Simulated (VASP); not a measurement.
**LiNbO2: what moves the LDA gap besides the functional**

How far does the LDA gap of LiNbO2 depend on cutoff, mesh and cell? The starting structure is a computed structure from the Materials Project. The atoms were first relaxed with LDA in that cell, in a run that isn't shown, and the relaxed structure is the one below.

Calculated with VASP 6.6.1; Kohn-Sham DFT with plane waves and PAW; LDA.

### Step 1. Set-up

It takes space group P6_3/mmc (No. 194, hexagonal). The conventional cell has a = 2.922 Å, b = 2.922 Å, c = 10.451 Å, α = 90.00°, β = 90.00°, γ = 120.00°. Nb has 6 O at 2.13 Å nearest. Nearest to O lie 3 Nb at 2.13 Å and 3 Li at 2.14 Å. Nearest to Li lie 6 O at 2.14 Å. Farther neighbours and most contacts between anions are not listed.

### Step 2. Reference bands

Input file INCAR:

```
SYSTEM = LiNbO2
PREC = Accurate
ENCUT = 580
EDIFF = 1E-06
NELM = 100
ISMEAR = 0
SIGMA = 0.03
LREAL = .FALSE.
ALGO = Normal
GGA = CA
NBANDS = 48
LASPH = .TRUE.
LORBIT = 11
LWAVE = .FALSE.
LCHARG = .FALSE.
KPAR = 8
```

Input file POSCAR:

```
LiNbO2
1.0
    2.9217847386      0.0000000000      0.0000000000
   -1.4608923693      2.5303398080      0.0000000000
    0.0000000000      0.0000000000     10.4510348600
Nb O Li
2 4 2
Direct
    0.6666666667      0.3333333333      0.2500000000
    0.3333333333      0.6666666667      0.7500000000
    0.6666666667      0.3333333333      0.8745813633
    0.6666666667      0.3333333333      0.6254186367
    0.3333333333      0.6666666667      0.3745813633
    0.3333333333      0.6666666667      0.1254186367
    0.0000000000      0.0000000000      0.5000000000
    0.0000000000      0.0000000000      0.0000000000
```

Input file KPOINTS:

```
Automatic mesh
0
Gamma
9 9 2
0 0 0
```

Input file KPOINTS_OPT:

```
Line mode
8
Line-mode
Reciprocal
  0.00000000   0.00000000   0.00000000 GAMMA
  0.50000000   0.00000000   0.00000000 M

  0.50000000   0.00000000   0.00000000 M
  0.33333333   0.33333333   0.00000000 K

  0.33333333   0.33333333   0.00000000 K
  0.00000000   0.00000000   0.00000000 GAMMA

  0.00000000   0.00000000   0.00000000 GAMMA
  0.00000000   0.00000000   0.50000000 A

  0.00000000   0.00000000   0.50000000 A
  0.50000000   0.00000000   0.50000000 L

  0.50000000   0.00000000   0.50000000 L
  0.33333333   0.33333333   0.50000000 H

  0.33333333   0.33333333   0.50000000 H
  0.00000000   0.00000000   0.50000000 A

  0.50000000   0.00000000   0.50000000 L
  0.50000000   0.00000000   0.00000000 M

  0.33333333   0.33333333   0.00000000 K
  0.33333333   0.33333333   0.50000000 H
```

Potentials, in the order of the species: Nb_sv, O and Li_sv (LDA family, release 64).

Run with:

```console
> mpirun -np 8 vasp_std
```

What it wrote:

```text
[banner, memory and clock lines left out]
running    8 mpi-ranks, on    1 nodes
 distrk:  each k-point on    1 cores,    8 groups
 distr:  one band on    1 cores,    1 groups

 POSCAR found type information on POSCAR NbO Li
 POSCAR found :  3 types and       8 ions
|                                                                             |
|           W    W    AA    RRRRR   N    N  II  N    N   GGGG   !!!           |
|           W    W   A  A   R    R  NN   N  II  NN   N  G    G  !!!           |
|           W    W  A    A  R    R  N N  N  II  N N  N  G       !!!           |
|           W WW W  AAAAAA  RRRRR   N  N N  II  N  N N  G  GGG   !            |
|           WW  WW  A    A  R   R   N   NN  II  N   NN  G    G                |
|           W    W  A    A  R    R  N    N  II  N    N   GGGG   !!!           |
|                                                                             |
|     For optimal performance we recommend to set                             |
|       NCORE = 2 up to number-of-cores-per-socket                            |
|     NCORE specifies how many cores store one orbital (NPAR=cpu/NCORE).      |
|     This setting can greatly improve the performance of VASP for DFT.       |
|     The default, NCORE=1 might be grossly inefficient on modern             |
|     multi-core architectures or massively parallel machines. Do your        |
|     Unfortunately you need to use the default for GW and RPA                |
|     calculations (for HF NCORE is supported but not extensively tested      |
|     yet).                                                                   |
|                                                                             |

 LDA part: xc-table for (Slater(with rela. corr.)+CA(PZ))
 , standard interpolation
 POSCAR, INCAR and KPOINTS ok, starting setup
 FFT: planning ... GRIDC
 FFT: planning ... GRID_SOFT
 FFT: planning ... GRID
 WAVECAR not read
 entering main loop
       N       E                     dE             d eps       ncg     rms          rms(c)
DAV:   1     0.629357553747E+03    0.62936E+03   -0.29907E+04  2304   0.134E+03
DAV:   2    -0.169870264050E+02   -0.64634E+03   -0.60951E+03  2392   0.466E+02
DAV:   3    -0.743050224896E+02   -0.57318E+02   -0.55854E+02  3840   0.130E+02
DAV:   4    -0.785934672291E+02   -0.42884E+01   -0.42073E+01  3992   0.279E+01
DAV:   5    -0.787876389006E+02   -0.19417E+00   -0.19392E+00  3296   0.587E+00    0.198E+01
DAV:   6    -0.702903967441E+02    0.84972E+01   -0.20652E+01  3504   0.318E+01    0.754E+00
DAV:   7    -0.699774504567E+02    0.31295E+00   -0.26495E+00  3656   0.981E+00    0.424E+00
DAV:   8    -0.699123002597E+02    0.65150E-01   -0.43647E-01  3648   0.396E+00    0.792E-01
DAV:   9    -0.699042012806E+02    0.80990E-02   -0.44633E-02  3624   0.138E+00    0.524E-01
DAV:  10    -0.699046601844E+02   -0.45890E-03   -0.66351E-03  3464   0.494E-01    0.169E-01
DAV:  11    -0.699044436183E+02    0.21657E-03   -0.16995E-03  3528   0.269E-01    0.512E-02
DAV:  12    -0.699044383479E+02    0.52704E-05   -0.88785E-05  3264   0.605E-02    0.710E-03
DAV:  13    -0.699044387118E+02   -0.36390E-06   -0.10882E-05  3592   0.231E-02    0.707E-03
DAV:  14    -0.699044381402E+02    0.57153E-06   -0.18166E-06  2296   0.810E-03
   1 F= -.69904438E+02 E0= -.69904438E+02  d E =-.252981E-62
 Start KPOINTS_OPT (optional k-point list driver)
k-point batch [1-24\72]
       N       E                     dE             ncg
DAV:   1     0.304472760983E+04   -0.37896E+05     2304
DAV:   2    -0.126514038959E+05   -0.15696E+05     2312
DAV:   3    -0.140365525835E+05   -0.13851E+04     3800
DAV:   4    -0.141622508805E+05   -0.12570E+03     3952
DAV:   5    -0.141671501650E+05   -0.48993E+01     3376
DAV:   6    -0.141672588356E+05   -0.10867E+00     3576
DAV:   7    -0.141672627525E+05   -0.39169E-02     3280
DAV:   8    -0.141672628556E+05   -0.10310E-03     3576
DAV:   9    -0.141672628619E+05   -0.63228E-05     2416
DAV:  10    -0.141672628621E+05   -0.14072E-06     1920
[...]
k-point batch [49-72\72]
       N       E                     dE             ncg
DAV:   1     0.253432251236E+04   -0.49951E+05     2304
DAV:   2    -0.127915536991E+05   -0.15326E+05     2312
DAV:   3    -0.141278340820E+05   -0.13363E+04     3792
DAV:   4    -0.142379841017E+05   -0.11015E+03     3936
DAV:   5    -0.142423066342E+05   -0.43225E+01     3400
DAV:   6    -0.142424109580E+05   -0.10432E+00     3632
DAV:   7    -0.142424135391E+05   -0.25811E-02     3288
DAV:   8    -0.142424135999E+05   -0.60742E-04     3432
DAV:   9    -0.142424136013E+05   -0.14557E-05     2240
DAV:  10    -0.142424136014E+05   -0.10846E-06     1880
```

Elapsed: 42 s, on 8 MPI ranks of Intel Xeon Platinum 8175M at 2.50GHz (Skylake/Cascade Lake), shared host; peak memory 2.4 GiB.

The logs omit lines about the potential files and the build; timing stands in the text.

OUTCAR, selected parts (step 2):

```text
ion  position               nearest neighbor table
   1  0.667  0.333  0.250-   5 2.13   6 2.13   5 2.13   6 2.13   5 2.13   6 2.13
   2  0.333  0.667  0.750-   3 2.13   4 2.13   3 2.13   4 2.13   3 2.13   4 2.13
   3  0.667  0.333  0.875-   2 2.13   2 2.13   2 2.13   8 2.14   8 2.14   8 2.14
   4  0.667  0.333  0.625-   2 2.13   2 2.13   2 2.13   7 2.14   7 2.14   7 2.14
   5  0.333  0.667  0.375-   1 2.13   1 2.13   1 2.13   7 2.14   7 2.14   7 2.14
   6  0.333  0.667  0.125-   1 2.13   1 2.13   1 2.13   8 2.14   8 2.14   8 2.14
   7  0.000  0.000  0.500-   4 2.14   5 2.14   5 2.14   4 2.14   4 2.14   5 2.14
   8  0.000  0.000  0.000-   3 2.14   6 2.14   6 2.14   3 2.14   3 2.14   6 2.14

  LATTYP: Found a hexagonal cell.
 ALAT       =     2.9217847386
 C/A-ratio  =     3.5769352622

 Subroutine GETGRP returns: Found 24 space group operations
 (whereof 12 operations were pure point group operations)

The static configuration has the point symmetry D_3d.
 The point group associated with its full space group is D_6h.

 Found     24 irreducible k-points:

   k-points           NKPTS =     24   k-points in BZ     NKDIM =     24   number of bands    NBANDS=     48

   dimension x,y,z NGX =    24 NGY =   24 NGZ =   84
   dimension x,y,z NGXF=    48 NGYF=   48 NGZF=  168

   ENCUT  =  580.0 eV  42.63 Ry    6.53 a.u.   5.74  5.74 20.52*2*pi/ulx,y,z

   NELECT =      56.0000    total number of electrons

 k-points in reciprocal lattice and weights: Automatic mesh
   0.00000000  0.00000000  0.00000000       0.006
   0.11111111 -0.00000000  0.00000000       0.037
   0.22222222  0.00000000  0.00000000       0.037
   0.33333333 -0.00000000  0.00000000       0.037
   0.44444444  0.00000000  0.00000000       0.037
   0.11111111  0.11111111  0.00000000       0.037
   0.22222222  0.11111111  0.00000000       0.074
   0.33333333  0.11111111  0.00000000       0.074
   0.44444444  0.11111111  0.00000000       0.037
[...]
0.33333333  0.22222222  0.50000000       0.074
   0.33333333  0.33333333  0.50000000       0.012

 average (electrostatic) potential at core
       1 -80.5166       2 -80.5166       3 -68.9135       4 -68.9135       5 -68.9135
       6 -68.9135       7 -58.9960       8 -58.9960

 E-fermi :   9.1739

 k-point     1 :       0.0000    0.0000    0.0000
  band No.  band energies     occupation
    ...
     24       4.2208      2.00000
     25       4.2208      2.00000
     26       5.0036      2.00000
     27       8.4124      2.00000
     28       8.8254      2.00000
     29      10.4129      0.00000
     30      10.4129      0.00000
     31      10.4972      0.00000
     32      10.4972      0.00000
     33      11.5088      0.00000
    ...

 k-point     2 :       0.1111   -0.0000    0.0000
  band No.  band energies     occupation
    ...
     24       4.0525      2.00000
     25       4.3759      2.00000
     26       5.0697      2.00000
     27       8.2651      2.00000
     28       8.3172      2.00000
     29      10.4966      0.00000
     30      10.5182      0.00000
     31      10.6349      0.00000
     32      10.7198      0.00000
     33      11.3056      0.00000
    ...

 k-point     3 :       0.2222    0.0000    0.0000
  band No.  band energies     occupation
    ...
     24       3.9599      2.00000
     25       4.3570      2.00000
     26       4.8786      2.00000
     27       7.5400      2.00000
     28       7.7660      2.00000
     29      10.8143      0.00000
     30      10.9486      0.00000
     31      11.0915      0.00000
     32      11.1713      0.00000
     33      11.1853      0.00000
    ...

  Total       -5.0866818     -5.0866818     -3.2719269     -0.0000000     -0.0000000      0.0000000
  in kB     -105.4772478   -105.4772478    -67.8465569     -0.0000000     -0.0000000      0.0000000
  external PRESSURE =     -92.9336842 kB  Pullay stress =       0.0000000 kB

  energy-cutoff  :      580.00
  volume of cell :       77.27
      direct lattice vectors                 reciprocal lattice vectors
     2.921784739  0.000000000  0.000000000     0.342256562  0.197601918  0.000000000
    -1.460892369  2.530339808  0.000000000     0.000000000  0.395203837  0.000000000
     0.000000000  0.000000000 10.451034860     0.000000000  0.000000000  0.095684304

 POSITION                                       TOTAL-FORCE (eV/Angst)
 -----------------------------------------------------------------------------------
      1.46089      0.84345      2.61276        -0.000000      0.000000      0.000000
     -0.00000      1.68689      7.83828        -0.000000     -0.000000      0.000000
      1.46089      0.84345      9.14028         0.000000     -0.000000      0.001390
      1.46089      0.84345      6.53627         0.000000     -0.000000     -0.001390
     -0.00000      1.68689      3.91476        -0.000000      0.000000      0.001390
     -0.00000      1.68689      1.31075        -0.000000      0.000000     -0.001390
      0.00000      0.00000      5.22552        -0.000000      0.000000      0.000000
      0.00000      0.00000      0.00000        -0.000000      0.000000      0.000000
 -----------------------------------------------------------------------------------
    total drift:                                0.000000     -0.000000      0.000000

  FREE ENERGIE OF THE ION-ELECTRON SYSTEM (eV)
  ---------------------------------------------------
  free  energy   TOTEN  =       -69.9044381402 eV

  energy  without entropy=      -69.9044381402  energy(sigma->0) =      -69.90443814

 total charge
# of ion       s       p       d       tot
------------------------------------------
    1        2.157   6.079   2.419  10.655
    2        2.157   6.079   2.419  10.655
    3        1.540   3.474   0.000   5.015
    4        1.540   3.474   0.000   5.015
    5        1.540   3.474   0.000   5.015
    6        1.540   3.474   0.000   5.015
    7        2.013   0.063   0.000   2.077
    8        2.013   0.063   0.000   2.077
--------------------------------------------------
tot         14.502  26.183   4.838  45.523

[... 3 further parts left out ...]
```

Spin-orbit coupling is off here; it would split degenerate levels. At this level the cell is under a tension of 9.3 GPa, so at these settings it is away from equilibrium.

The reference gap is 1.588 eV.

### Step 3. Bands with cell and atoms relaxed by LDA

Against step 2 the input has another starting structure. The cell comes from a relaxation at this level, not shown (72.80 Å³).

INCAR is that of step 2.

Input file POSCAR:

```
LiNbO2
1.0
    2.8694079641      0.0000000000      0.0000000000
   -1.4347039820      2.4849801907      0.0000000000
    0.0000000000      0.0000000000     10.2103116619
Nb O Li
2 4 2
Direct
    0.6666666667      0.3333333333      0.2500000000
    0.3333333333      0.6666666667      0.7500000000
    0.6666666667      0.3333333333      0.8780142778
    0.6666666667      0.3333333333      0.6219857222
    0.3333333333      0.6666666667      0.3780142778
    0.3333333333      0.6666666667      0.1219857222
    0.0000000000      0.0000000000      0.5000000000
    0.0000000000      0.0000000000      0.0000000000
```

KPOINTS is that of step 2.

KPOINTS_OPT is that of step 2.

Run with:

```console
> mpirun -np 8 vasp_std
```

What it wrote:

```text
[banner, memory and clock lines left out]
running    8 mpi-ranks, on    1 nodes
[...]
[... a notice as in an earlier step ...]

 LDA part: xc-table for (Slater(with rela. corr.)+CA(PZ))
 , standard interpolation
 POSCAR, INCAR and KPOINTS ok, starting setup
[...]
entering main loop
       N       E                     dE             d eps       ncg     rms          rms(c)
DAV:   1     0.635231716603E+03    0.63523E+03   -0.29940E+04  2304   0.136E+03
DAV:   2    -0.178381959077E+02   -0.65307E+03   -0.61469E+03  2368   0.470E+02
DAV:   3    -0.742809907100E+02   -0.56443E+02   -0.55028E+02  3848   0.131E+02
DAV:   4    -0.787559404148E+02   -0.44749E+01   -0.43957E+01  3968   0.286E+01
[...]
DAV:  12    -0.700217568456E+02    0.24763E-05   -0.77204E-05  3088   0.563E-02    0.710E-03
DAV:  13    -0.700217573664E+02   -0.52078E-06   -0.10296E-05  3576   0.220E-02    0.621E-03
DAV:  14    -0.700217569527E+02    0.41363E-06   -0.14281E-06  2088   0.748E-03
   1 F= -.70021757E+02 E0= -.70021757E+02  d E =-.374767E-17
 Start KPOINTS_OPT (optional k-point list driver)
k-point batch [1-24\72]
       N       E                     dE             ncg
DAV:   1     0.386279236514E+04   -0.37726E+05     2304
DAV:   2    -0.118860428957E+05   -0.15749E+05     2320
DAV:   3    -0.132308228337E+05   -0.13448E+04     3856
DAV:   4    -0.133387310427E+05   -0.10791E+03     3904
[...]
DAV:   8    -0.133440560844E+05   -0.88463E-04     3480
DAV:   9    -0.133440560881E+05   -0.37192E-05     2336
DAV:  10    -0.133440560883E+05   -0.20361E-06     1992
[...]
k-point batch [49-72\72]
       N       E                     dE             ncg
DAV:   1     0.352719109249E+04   -0.49334E+05     2312
DAV:   2    -0.119820087361E+05   -0.15509E+05     2312
DAV:   3    -0.133081910540E+05   -0.13262E+04     3768
DAV:   4    -0.134238794354E+05   -0.11569E+03     3816
[...]
DAV:   8    -0.134286500626E+05   -0.60033E-04     3352
DAV:   9    -0.134286500646E+05   -0.19407E-05     2432
DAV:  10    -0.134286500647E+05   -0.97272E-07     1872
```

The job ended after 39 s (8 MPI ranks; peak memory 2.3 GiB; 5 min of CPU time).

From OUTCAR (step 3):

```text
  Total        0.1062366      0.1062366      0.0966192      0.0000000      0.0000000      0.0000000
  in kB        2.3379245      2.3379245      2.1262767      0.0000000      0.0000000      0.0000000
  external PRESSURE =       2.2673752 kB  Pullay stress =       0.0000000 kB

 POSITION                                       TOTAL-FORCE (eV/Angst)
 -----------------------------------------------------------------------------------
      1.43470      0.82833      2.55258        -0.000000      0.000000      0.000000
     -0.00000      1.65665      7.65773         0.000000      0.000000      0.000000
      1.43470      0.82833      8.96480         0.000000     -0.000000     -0.008103
      1.43470      0.82833      6.35067         0.000000     -0.000000      0.008103
     -0.00000      1.65665      3.85964        -0.000000      0.000000     -0.008103
     -0.00000      1.65665      1.24551        -0.000000      0.000000      0.008103
      0.00000      0.00000      5.10516         0.000000      0.000000      0.000000
      0.00000      0.00000      0.00000         0.000000      0.000000      0.000000
 -----------------------------------------------------------------------------------
    total drift:                               -0.000000      0.000000     -0.000000

  FREE ENERGIE OF THE ION-ELECTRON SYSTEM (eV)
  ---------------------------------------------------
  free  energy   TOTEN  =       -70.0217569527 eV

  energy  without entropy=      -70.0217569527  energy(sigma->0) =      -70.02175695

[... 1 part as in an earlier step ...]

[... 2 further parts left out ...]
[key lines of the parts left out:]
E-fermi :   9.5497
```

With cell and atoms relaxed by LDA the gap is 1.671 eV, +0.083 eV from the reference.

[end of part 1 of 2]

[Lines on the potential files, build, host, timing and source positions are cut from VASP's logs without a mark.]

[Logs are printed without paths, hosts, clocks, repeated set-up lines and the standing remarks that a program may print on its own settings, such as how far it seeks lower states.]

[Hosts, paths, dates, database ids (printed as entryN), source tags and the programs' standing remarks are cut or masked in the printed files.]
